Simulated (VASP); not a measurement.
Consider the following.

```cif
data_K8S4
_chemical_formula_sum 'K8 S4'
_space_group_name_H-M_alt 'Fm-3m'
_space_group_IT_number 225
_space_group_name_Hall '-F 4 2 3'
_cell_length_a 7.41270
_cell_length_b 7.41270
_cell_length_c 7.41270
_cell_angle_alpha 90.000
_cell_angle_beta 90.000
_cell_angle_gamma 90.000
loop_
_atom_site_label
_atom_site_type_symbol
_atom_site_symmetry_multiplicity
_atom_site_Wyckoff_symbol
_atom_site_fract_x
_atom_site_fract_y
_atom_site_fract_z
_atom_site_occupancy
K1 K 8 c 0.25000 0.25000 0.25000 1
S1 S 4 a 0.00000 0.00000 0.00000 1
```
(The calculation used a cell of 3 atoms; values per cell refer to that cell.)

All values below come from r2SCAN meta-GGA, VASP's PBE PAW potentials (set 64) (plane waves; VASP). Settings: 520 eV cut-off, 5×5×5 Γ-centred mesh, Gaussian smearing of 0.050 eV, potentials K_sv S.

Question: Give the energy at these volumes per atom, relative to the lowest: 31.87, 32.89, 33.90, 34.92, 35.94 Å³.

Answer: 9.0, 2.2, 0.0, 1.7, 6.7 meV/atom. A third-order Birch-Murnaghan fit gives B0 = 20.2 GPa and B0′ = 4.5.

Measured: a 7.391 Å (computed value off by +0.3 %), as given by Syrotyuk et al., Condensed Matter Physics (2015), arXiv:1510.06546. The calculation is for a static lattice, while the measured a holds thermal and zero-point effects, which are part of the difference.

The compound is K2S in the antifluorite structure. It was relaxed first.
